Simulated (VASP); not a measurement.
# ZnPt (P4/mmm) in VASP: further runs

Runs on ZnPt. Level: r2SCAN. Tasks: single point.

Program: VASP 6.6.1. These are calculated values, not measurements. Logs are shortened: lines on timing, memory, paths and dates and some standing lists are left out, and cuts for length are marked.

### 1 The cell of the first run

It takes space group P4/mmm (No. 123, tetragonal). Conventional cell: a = 2.815 Å, b = 2.815 Å, c = 3.450 Å, α = 90.00°, β = 90.00°, γ = 90.00°. Zn (site symmetry 4/mmm) has 8 Pt at 2.63 Å and 6 Zn at 2.82 to 3.45 Å within 3.5 Å. Within 3.5 Å of Pt (site symmetry 4/mmm) lie 8 Zn at 2.63 Å and 6 Pt at 2.82 to 3.45 Å.

### 2 Single point, r2SCAN

POSCAR

```
ZnPt
1.0
    2.8154482476      0.0000000000      0.0000000000
    0.0000000000      2.8154482476      0.0000000000
    0.0000000000      0.0000000000      3.4504969794
Zn Pt
1 1
Direct
    0.5000000000      0.5000000000      0.5000000000
    0.0000000000      0.0000000000      0.0000000000
```

INCAR.step1

```
  ALGO = Normal
  EDIFF = 1E-4
  ENCUT = 520
  GGA = PE
  ISMEAR = 1
  LASPH = T
  LCHARG = F
  LREAL = F
  LWAVE = T
  NBANDS = 18
  NELM = 60
  PREC = Accurate
  SIGMA = 0.05
```

INCAR.step2

```
  ALGO = Normal
  EDIFF = 1E-7
  ENCUT = 520
  ISIF = 2
  ISMEAR = 1
  ISTART = 1
  LASPH = T
  LCHARG = F
  LMIXTAU = T
  LREAL = F
  LWAVE = F
  METAGGA = R2SCAN
  NBANDS = 18
  NELM = 60
  PREC = Accurate
  SIGMA = 0.05
```

KPOINTS

```
k-points
0
Gamma
  10 10 8
```

Potentials or basis: VASP PAW PBE potentials, release 64 (Zn, Pt).

Started as:

```sh
$ cat potpaw_PBE.64/Zn/POTCAR potpaw_PBE.64/Pt/POTCAR > POTCAR
$ cp INCAR.step1 INCAR
$ mpirun -np 1 vasp_std > vasp.out
$ cp INCAR.step2 INCAR
$ mpirun -np 1 vasp_std > vasp.out
```

OUTCAR:

```text
EDIFF = 1E-7
   ENCUT = 520
   ISIF = 2
   ISMEAR = 1
   ISTART = 1
   LASPH = T
   LREAL = F
   METAGGA = R2SCAN
   NELM = 60
   PREC = Accurate

 ion  position               nearest neighbor table
   1  0.500  0.500  0.500-   2 2.63   2 2.63   2 2.63   2 2.63   2 2.63   2 2.63   2 2.63   2 2.63

   2  0.000  0.000  0.000-   1 2.63   1 2.63   1 2.63   1 2.63   1 2.63   1 2.63   1 2.63   1 2.63

  LATTYP: Found a simple tetragonal cell.
 ALAT       =     2.8154482476
 C/A-ratio  =     1.2255586592

  Lattice vectors:

 A1 = (   2.8154482476,   0.0000000000,   0.0000000000)
 A2 = (   0.0000000000,   2.8154482476,   0.0000000000)
 A3 = (   0.0000000000,   0.0000000000,   3.4504969794)

Analysis of symmetry for initial positions (statically):
=====================================================================
 Subroutine PRICEL returns:
 Original cell was already a primitive cell.

 Routine SETGRP: Setting up the symmetry group for a
 simple tetragonal supercell.

 Subroutine GETGRP returns: Found 16 space group operations
 (whereof 16 operations were pure point group operations)
 out of a pool of 16 trial point group operations.

The static configuration has the point symmetry D_4h.

Analysis of symmetry for dynamics (positions and initial velocities):
=====================================================================
 Subroutine PRICEL returns:
 Original cell was already a primitive cell.

 Routine SETGRP: Setting up the symmetry group for a
 simple tetragonal supercell.

 Subroutine GETGRP returns: Found 16 space group operations
 (whereof 16 operations were pure point group operations)
 out of a pool of 16 trial point group operations.

The dynamic configuration has the point symmetry D_4h.

 Subroutine INISYM returns: Found 16 space group operations
 (whereof 16 operations are pure point group operations),
 and found     1 'primitive' translations

----------------------------------------------------------------------------------------

                                     Primitive cell

  volume of cell :      27.3512

  direct lattice vectors                    reciprocal lattice vectors
     2.815448248  0.000000000  0.000000000     0.355183229  0.000000000  0.000000000
     0.000000000  2.815448248  0.000000000     0.000000000  0.355183229  0.000000000
     0.000000000  0.000000000  3.450496979     0.000000000  0.000000000  0.289813324

[... 81 lines left out ...]
   ENCUT  =  520.0 eV  38.22 Ry    6.18 a.u.   5.23  5.23  6.42*2*pi/ulx,y,z
   NELM   =     60;   NELMIN=  2; NELMDL=  0     # of ELM steps
   EDIFF  = 0.1E-06   stopping-criterion for ELM
   LREAL  =      F    real-space projection
   EDIFFG = 0.1E-05   stopping-criterion for IOM
   NSW    =      0    number of steps for IOM
   IBRION =     -1    ionic relax: 0-MD 1-quasi-New 2-CG
   NFREE  =      0    steps in history (QN), initial steepest desc. (CG)
   ISIF   =      2    stress and relaxation
   ISYM   =      2    0-nonsym 1-usesym 2-fastsym
   POTIM  = 0.5000    time-step for ionic-motion
   TEBEG  =    0.0;   TEEND  =   0.0 temperature during run
   PSTRESS=    0.0 pullay stress
   NELECT =      22.0000    total number of electrons
   NUPDOWN=      -1.0000    fix difference up-down
   EMIN   =  10.00;   EMAX   =-10.00  energy-range for DOS
   EFERMI =   0.00;   METHOD = LEGACY
   ISMEAR =     1;   SIGMA  =   0.05  broadening in eV -4-tet -1-fermi 0-gaus
   EFERMI_NEDOS =   21; number of points for ismear=-14 and -15
   IALGO  =     38    algorithm
   IMIX   =      4    mixing-type and parameters
     AMIX     =   0.40;   BMIX     =  1.00
     AMIX_MAG =   1.60;   BMIX_MAG =  1.00
  volume/ion in A,a.u.               =      13.68        92.29
  Fermi-wavevector in a.u.,A,eV,Ry     =   1.522498  2.877105 31.538318  2.318001
  Thomas-Fermi vector in A             =   2.631069
   LORBIT       =      0    0 simple, 1 ext, 2 COOP (PROOUT), +10 PAW based schemes
   METAGGA = R2SCAN    functional components
   LHFCALC =     F    Hartree Fock is set to
   AEXX    =    0.0000 exact exchange contribution
   IVDW    =     0    specifies the selected vdW correction
   LEPSILON=     F    determine dielectric tensor
   LRPA    =     F    only Hartree local field effects (RPA)
 non-spin polarized calculation
 Methfessel and Paxton  Order N= 1 SIGMA  =   0.05
  energy-cutoff  :      520.00
  volume of cell :       27.35
 maximum number of plane-waves:       753
 NGX is ok and might be reduce to    24
   NGX = 11   NGY = 11   NGZ = 13

 number of electron      22.0000014 magnetization

 Free energy of the ion-electron system (eV)
  ---------------------------------------------------
  ext. energy  EPLUGINS =         0.00000000
  ---------------------------------------------------
  free energy    TOTEN  =       -61.62619749 eV

  energy without entropy =      -61.62648725  energy(sigma->0) =      -61.62629408

 E-fermi :   7.9824     XC(G=0): -14.2987

 val. band max:        7.9456388831   @ k =   0.4000   0.2000   0.5000
 cond. band min:       8.0346757427   @ k =   0.4000   0.4000   0.2500
 fundamental gap:      0.0890368596
 Fermi energy:         7.9824095663

 k-point     1 :       0.0000    0.0000    0.0000
  band No.  band energies     occupation
      1      -3.3229      2.00000
      2      -0.4119      2.00000
      3      -0.3436      2.00000
      4       0.5359      2.00000
      5       0.5359      2.00000
      6       0.8002      2.00000
[... 481 lines left out ...]
      5       0.5863      2.00000
      6       0.7402      2.00000
[... 10 lines left out ...]
     17      25.8876      0.00000
     18      27.2492      0.00000

 [... further k-points ...]

------------------------ aborting loop because EDIFF is reached ----------------------------------------

  FORCE on cell =-STRESS in cart. coord.  units (eV):
  Direction    XX          YY          ZZ          XY          YZ          ZX
  --------------------------------------------------------------------------------------
  -------------------------------------------------------------------------------------
  Total        1.4693230      1.4693230      1.4417960      0.0000000     -0.0000000      0.0000000
  in kB       86.0698632     86.0698632     84.4573859      0.0000000     -0.0000000      0.0000000
  external PRESSURE =      85.5323708 kB  Pullay stress =       0.0000000 kB

 VOLUME and BASIS-vectors are now :
 -----------------------------------------------------------------------------
  energy-cutoff  :      520.00
  volume of cell :       27.35
      direct lattice vectors                 reciprocal lattice vectors
     2.815448248  0.000000000  0.000000000     0.355183229  0.000000000  0.000000000
     0.000000000  2.815448248  0.000000000     0.000000000  0.355183229  0.000000000
     0.000000000  0.000000000  3.450496979     0.000000000  0.000000000  0.289813324

 POSITION                                       TOTAL-FORCE (eV/Angst)
 -----------------------------------------------------------------------------------
      1.40772      1.40772      1.72525         0.000000      0.000000      0.000000
      0.00000      0.00000      0.00000         0.000000      0.000000      0.000000
 -----------------------------------------------------------------------------------
    total drift:                                0.000000      0.000000     -0.000000

  FREE ENERGIE OF THE ION-ELECTRON SYSTEM (eV)
  ---------------------------------------------------
  free  energy   TOTEN  =       -61.6261974922 eV

  energy  without entropy=      -61.6264872547  energy(sigma->0) =      -61.62629408
```

Run time: 2.1 min. Hardware: 1 thread of Intel Xeon 8481C, shared host; peak memory 0.2 GiB.

What came out:

```
Free energy            : -61.6262 eV
Pressure               : 8.6 GPa
Band gap on the k mesh : zero (bands 11 and 12 overlap by 5.38 eV)
```

Levels at points of the mesh, in eV from the Fermi level:
```tsv
k point	band 7	band 8	band 9	band 10	band 11	band 12	band 13	band 14	band 15	band 16
(0.00, 0.00, 0.00)	-5.13	-4.46	-1.75	-1.75	-1.16	2.53	9.03	9.03	9.91	16.00
(0.50, 0.00, 0.00)	-4.85	-4.83	-4.40	-3.07	-1.87	1.31	9.70	10.27	12.50	13.62
(0.50, 0.50, 0.00)	-2.95	-2.92	-2.92	-0.57	-0.57	0.21	5.62	6.41	9.83	12.70
(0.00, 0.00, 0.50)	-6.33	-5.56	-2.76	-2.76	-2.21	-1.24	12.87	14.89	15.00	15.00
(0.50, 0.00, 0.50)	-4.68	-2.44	-2.16	-1.84	-1.53	-1.41	3.44	4.83	14.74	16.16
(0.50, 0.50, 0.50)	-5.77	-5.77	-1.51	0.23	3.31	5.36	5.36	5.75	7.63	7.63
```

Caveat: the cell stands under pressure; the PAW data sets were made with another functional, which shifts forces and pressure a little; spin-orbit coupling is left out, which moves the levels of the heavy elements.

### 3 Single point, r2SCAN

This run uses another cell than the first one, of 14.11 Å³/atom.

POSCAR

```
ZnPt
1.0
    2.8447779443      0.0000000000      0.0000000000
    0.0000000000      2.8447779443      0.0000000000
    0.0000000000      0.0000000000      3.4864422432
Zn Pt
1 1
Direct
    0.5000000000      0.5000000000      0.5000000000
    0.0000000000      0.0000000000      0.0000000000
```

INCAR.step1

```
SYSTEM = ZnPt
PREC = Accurate ; ENCUT = 520
ISMEAR = 1 ; SIGMA = 0.05
LREAL = .FALSE. ; LASPH = .TRUE.
NELM = 80 ; NBANDS = 18
GGA = PE ; ALGO = Normal
EDIFF = 1E-4 ; LWAVE = .TRUE.
LCHARG = .FALSE.
```

INCAR.step2

```
SYSTEM = ZnPt
PREC = Accurate ; ENCUT = 520
EDIFF = 1E-6 ; ISMEAR = 1
SIGMA = 0.05 ; LREAL = .FALSE.
LASPH = .TRUE. ; NELM = 80
ALGO = Normal ; ISIF = 2
LWAVE = .FALSE. ; LCHARG = .FALSE.
METAGGA = R2SCAN ; LMIXTAU = .TRUE.
NBANDS = 18 ; ISTART = 1
```

KPOINTS

```
regular mesh
0
G
  10 10 8
  0 0 0
```

Potentials or basis: VASP PAW PBE potentials, release 64 (Zn, Pt).

Started as:

```sh
$ cat potpaw_PBE.64/Zn/POTCAR potpaw_PBE.64/Pt/POTCAR > POTCAR
$ cp INCAR.step1 INCAR
$ mpirun -np 1 vasp_std > vasp.out
$ cp INCAR.step2 INCAR
$ mpirun -np 1 vasp_std > vasp.out
```

OUTCAR:

```text
SYSTEM = ZnPt
   PREC = Accurate
   ENCUT = 520
   EDIFF = 1E-6
   ISMEAR = 1
   LREAL = .FALSE.
   LASPH = .TRUE.
   NELM = 80
   ISIF = 2
   METAGGA = R2SCAN
   ISTART = 1

 ion  position               nearest neighbor table
   1  0.500  0.500  0.500-   2 2.66   2 2.66   2 2.66   2 2.66   2 2.66   2 2.66   2 2.66   2 2.66

   2  0.000  0.000  0.000-   1 2.66   1 2.66   1 2.66   1 2.66   1 2.66   1 2.66   1 2.66   1 2.66

  LATTYP: Found a simple tetragonal cell.
 ALAT       =     2.8447779443
 C/A-ratio  =     1.2255586592

  Lattice vectors:

 A1 = (   2.8447779443,   0.0000000000,   0.0000000000)
 A2 = (   0.0000000000,   2.8447779443,   0.0000000000)
 A3 = (   0.0000000000,   0.0000000000,   3.4864422432)

Analysis of symmetry for initial positions (statically):
=====================================================================
 Subroutine PRICEL returns:
 Original cell was already a primitive cell.

 Routine SETGRP: Setting up the symmetry group for a
 simple tetragonal supercell.

 Subroutine GETGRP returns: Found 16 space group operations
 (whereof 16 operations were pure point group operations)
 out of a pool of 16 trial point group operations.

The static configuration has the point symmetry D_4h.

Analysis of symmetry for dynamics (positions and initial velocities):
=====================================================================
 Subroutine PRICEL returns:
 Original cell was already a primitive cell.

 Routine SETGRP: Setting up the symmetry group for a
 simple tetragonal supercell.

 Subroutine GETGRP returns: Found 16 space group operations
 (whereof 16 operations were pure point group operations)
 out of a pool of 16 trial point group operations.

The dynamic configuration has the point symmetry D_4h.

 Subroutine INISYM returns: Found 16 space group operations
 (whereof 16 operations are pure point group operations),
 and found     1 'primitive' translations

----------------------------------------------------------------------------------------
[... 113 lines left out ...]
     AMIX_MAG =   1.60;   BMIX_MAG =  1.00
  volume/ion in A,a.u.               =      14.11        95.20
  Fermi-wavevector in a.u.,A,eV,Ry     =   1.506801  2.847442 30.891350  2.270450
  Thomas-Fermi vector in A             =   2.617471
   LORBIT       =      0    0 simple, 1 ext, 2 COOP (PROOUT), +10 PAW based schemes
   METAGGA = R2SCAN    functional components
   LHFCALC =     F    Hartree Fock is set to
   AEXX    =    0.0000 exact exchange contribution
   IVDW    =     0    specifies the selected vdW correction
   LEPSILON=     F    determine dielectric tensor
   LRPA    =     F    only Hartree local field effects (RPA)
 non-spin polarized calculation
 Methfessel and Paxton  Order N= 1 SIGMA  =   0.05
  energy-cutoff  :      520.00
  volume of cell :       28.21
 maximum number of plane-waves:       781
 NGX is ok and might be reduce to    24
   NGX = 11   NGY = 11   NGZ = 13

 number of electron      22.0000018 magnetization

 Free energy of the ion-electron system (eV)
  ---------------------------------------------------
  ext. energy  EPLUGINS =         0.00000000
  ---------------------------------------------------
  free energy    TOTEN  =       -61.65261702 eV

  energy without entropy =      -61.65287000  energy(sigma->0) =      -61.65270135

 E-fermi :   7.5435     XC(G=0): -14.0856

 val. band max:        7.5150989928   @ k =   0.5000   0.0000   0.3750
 cond. band min:       7.5998557768   @ k =   0.4000   0.3000   0.3750
 fundamental gap:      0.0847567840
 Fermi energy:         7.5435467427

 k-point     1 :       0.0000    0.0000    0.0000
  band No.  band energies     occupation
      1      -3.4343      2.00000
      2      -0.6464      2.00000
      3      -0.6000      2.00000
      4       0.2077      2.00000
      5       0.2077      2.00000
      6       0.4464      2.00000
[... 481 lines left out ...]
      5       0.2531      2.00000
      6       0.3895      2.00000
[... 10 lines left out ...]
     17      25.0859      0.00000
     18      26.6641      0.00000

 [... further k-points ...]

------------------------ aborting loop because EDIFF is reached ----------------------------------------

  FORCE on cell =-STRESS in cart. coord.  units (eV):
  Direction    XX          YY          ZZ          XY          YZ          ZX
  --------------------------------------------------------------------------------------
  -------------------------------------------------------------------------------------
  Total        0.2587645      0.2587645      0.3271336      0.0000000      0.0000000      0.0000000
  in kB       14.6938667     14.6938667     18.5761865      0.0000000      0.0000000      0.0000000
  external PRESSURE =      15.9879733 kB  Pullay stress =       0.0000000 kB

 VOLUME and BASIS-vectors are now :
 -----------------------------------------------------------------------------
  energy-cutoff  :      520.00
  volume of cell :       28.21
      direct lattice vectors                 reciprocal lattice vectors
     2.844777944  0.000000000  0.000000000     0.351521286  0.000000000  0.000000000
     0.000000000  2.844777944  0.000000000     0.000000000  0.351521286  0.000000000
     0.000000000  0.000000000  3.486442243     0.000000000  0.000000000  0.286825345

 POSITION                                       TOTAL-FORCE (eV/Angst)
 -----------------------------------------------------------------------------------
      1.42239      1.42239      1.74322         0.000000      0.000000      0.000000
      0.00000      0.00000      0.00000         0.000000      0.000000      0.000000
 -----------------------------------------------------------------------------------
    total drift:                                0.000000      0.000000     -0.000000

  FREE ENERGIE OF THE ION-ELECTRON SYSTEM (eV)
  ---------------------------------------------------
  free  energy   TOTEN  =       -61.6526170187 eV

  energy  without entropy=      -61.6528700049  energy(sigma->0) =      -61.65270135
```

OUTCAR.step1:

```text
SYSTEM = ZnPt
   PREC = Accurate
   ENCUT = 520
   ISMEAR = 1
   LREAL = .FALSE.
   LASPH = .TRUE.
[... 728 lines left out ...]
      1.42239      1.42239      1.74322         0.000000      0.000000      0.000000
      0.00000      0.00000      0.00000         0.000000      0.000000      0.000000
 -----------------------------------------------------------------------------------
    total drift:                                0.000000      0.000000     -0.000000

  FREE ENERGIE OF THE ION-ELECTRON SYSTEM (eV)
  ---------------------------------------------------
  free  energy   TOTEN  =        -8.2921108752 eV

  energy  without entropy=       -8.2923193366  energy(sigma->0) =       -8.29218036
```

OSZICAR.step1:

```text
N       E                     dE             d eps       ncg     rms          rms(c)
DAV:   1     0.120887287538E+03    0.12089E+03   -0.10992E+04  3932   0.166E+03
DAV:   2    -0.308587756491E+01   -0.12397E+03   -0.11774E+03  3882   0.302E+02
DAV:   3    -0.861030816172E+01   -0.55244E+01   -0.54702E+01  4188   0.674E+01
DAV:   4    -0.866231570293E+01   -0.52008E-01   -0.51982E-01  4182   0.579E+00
DAV:   5    -0.866294277286E+01   -0.62707E-03   -0.62705E-03  4142   0.690E-01    0.104E+01
DAV:   6    -0.833658599457E+01    0.32636E+00   -0.75760E-01  4302   0.163E+01    0.563E+00
DAV:   7    -0.829931451421E+01    0.37271E-01   -0.42379E-02  5312   0.259E+00    0.226E+00
DAV:   8    -0.829210961194E+01    0.72049E-02   -0.69722E-03  4456   0.933E-01    0.132E-01
DAV:   9    -0.829211087525E+01   -0.12633E-05   -0.35510E-04  4216   0.212E-01
   1 F= -.82921109E+01 E0= -.82921804E+01  d E =0.208461E-03
```

It took 2 min on 1 thread of Intel Xeon 8481C, shared host; peak memory 0.2 GiB.

What came out:

| Property | Result |
| --- | --- |
| Free energy | -61.6526 eV |
| Pressure | 1.6 GPa |
| Band gap on the k mesh | zero (bands 11 and 12 overlap by 5.22 eV) |

Levels at points of the mesh, in eV from the Fermi level:
```tsv
k point	band 9	band 10	band 11	band 12	band 13	band 14
(0.00, 0.00, 0.00)	-1.71	-1.71	-1.14	2.55	8.92	8.92
(0.50, 0.00, 0.00)	-4.30	-2.94	-1.81	1.24	9.62	10.10
(0.50, 0.50, 0.00)	-2.85	-0.47	-0.47	0.18	5.40	6.14
(0.00, 0.00, 0.50)	-2.65	-2.65	-2.13	-1.21	12.79	14.66
(0.50, 0.00, 0.50)	-2.01	-1.79	-1.40	-1.38	3.27	4.61
(0.50, 0.50, 0.50)	-1.47	0.19	3.22	5.28	5.28	5.71
```

Caveat: the PAW data sets were made with another functional, which shifts forces and pressure a little; spin-orbit coupling is left out, which moves the levels of the heavy elements.

[end of part 1 of 2]

The gap in the log of VASP goes by the Fermi energy; the results here count the filled bands.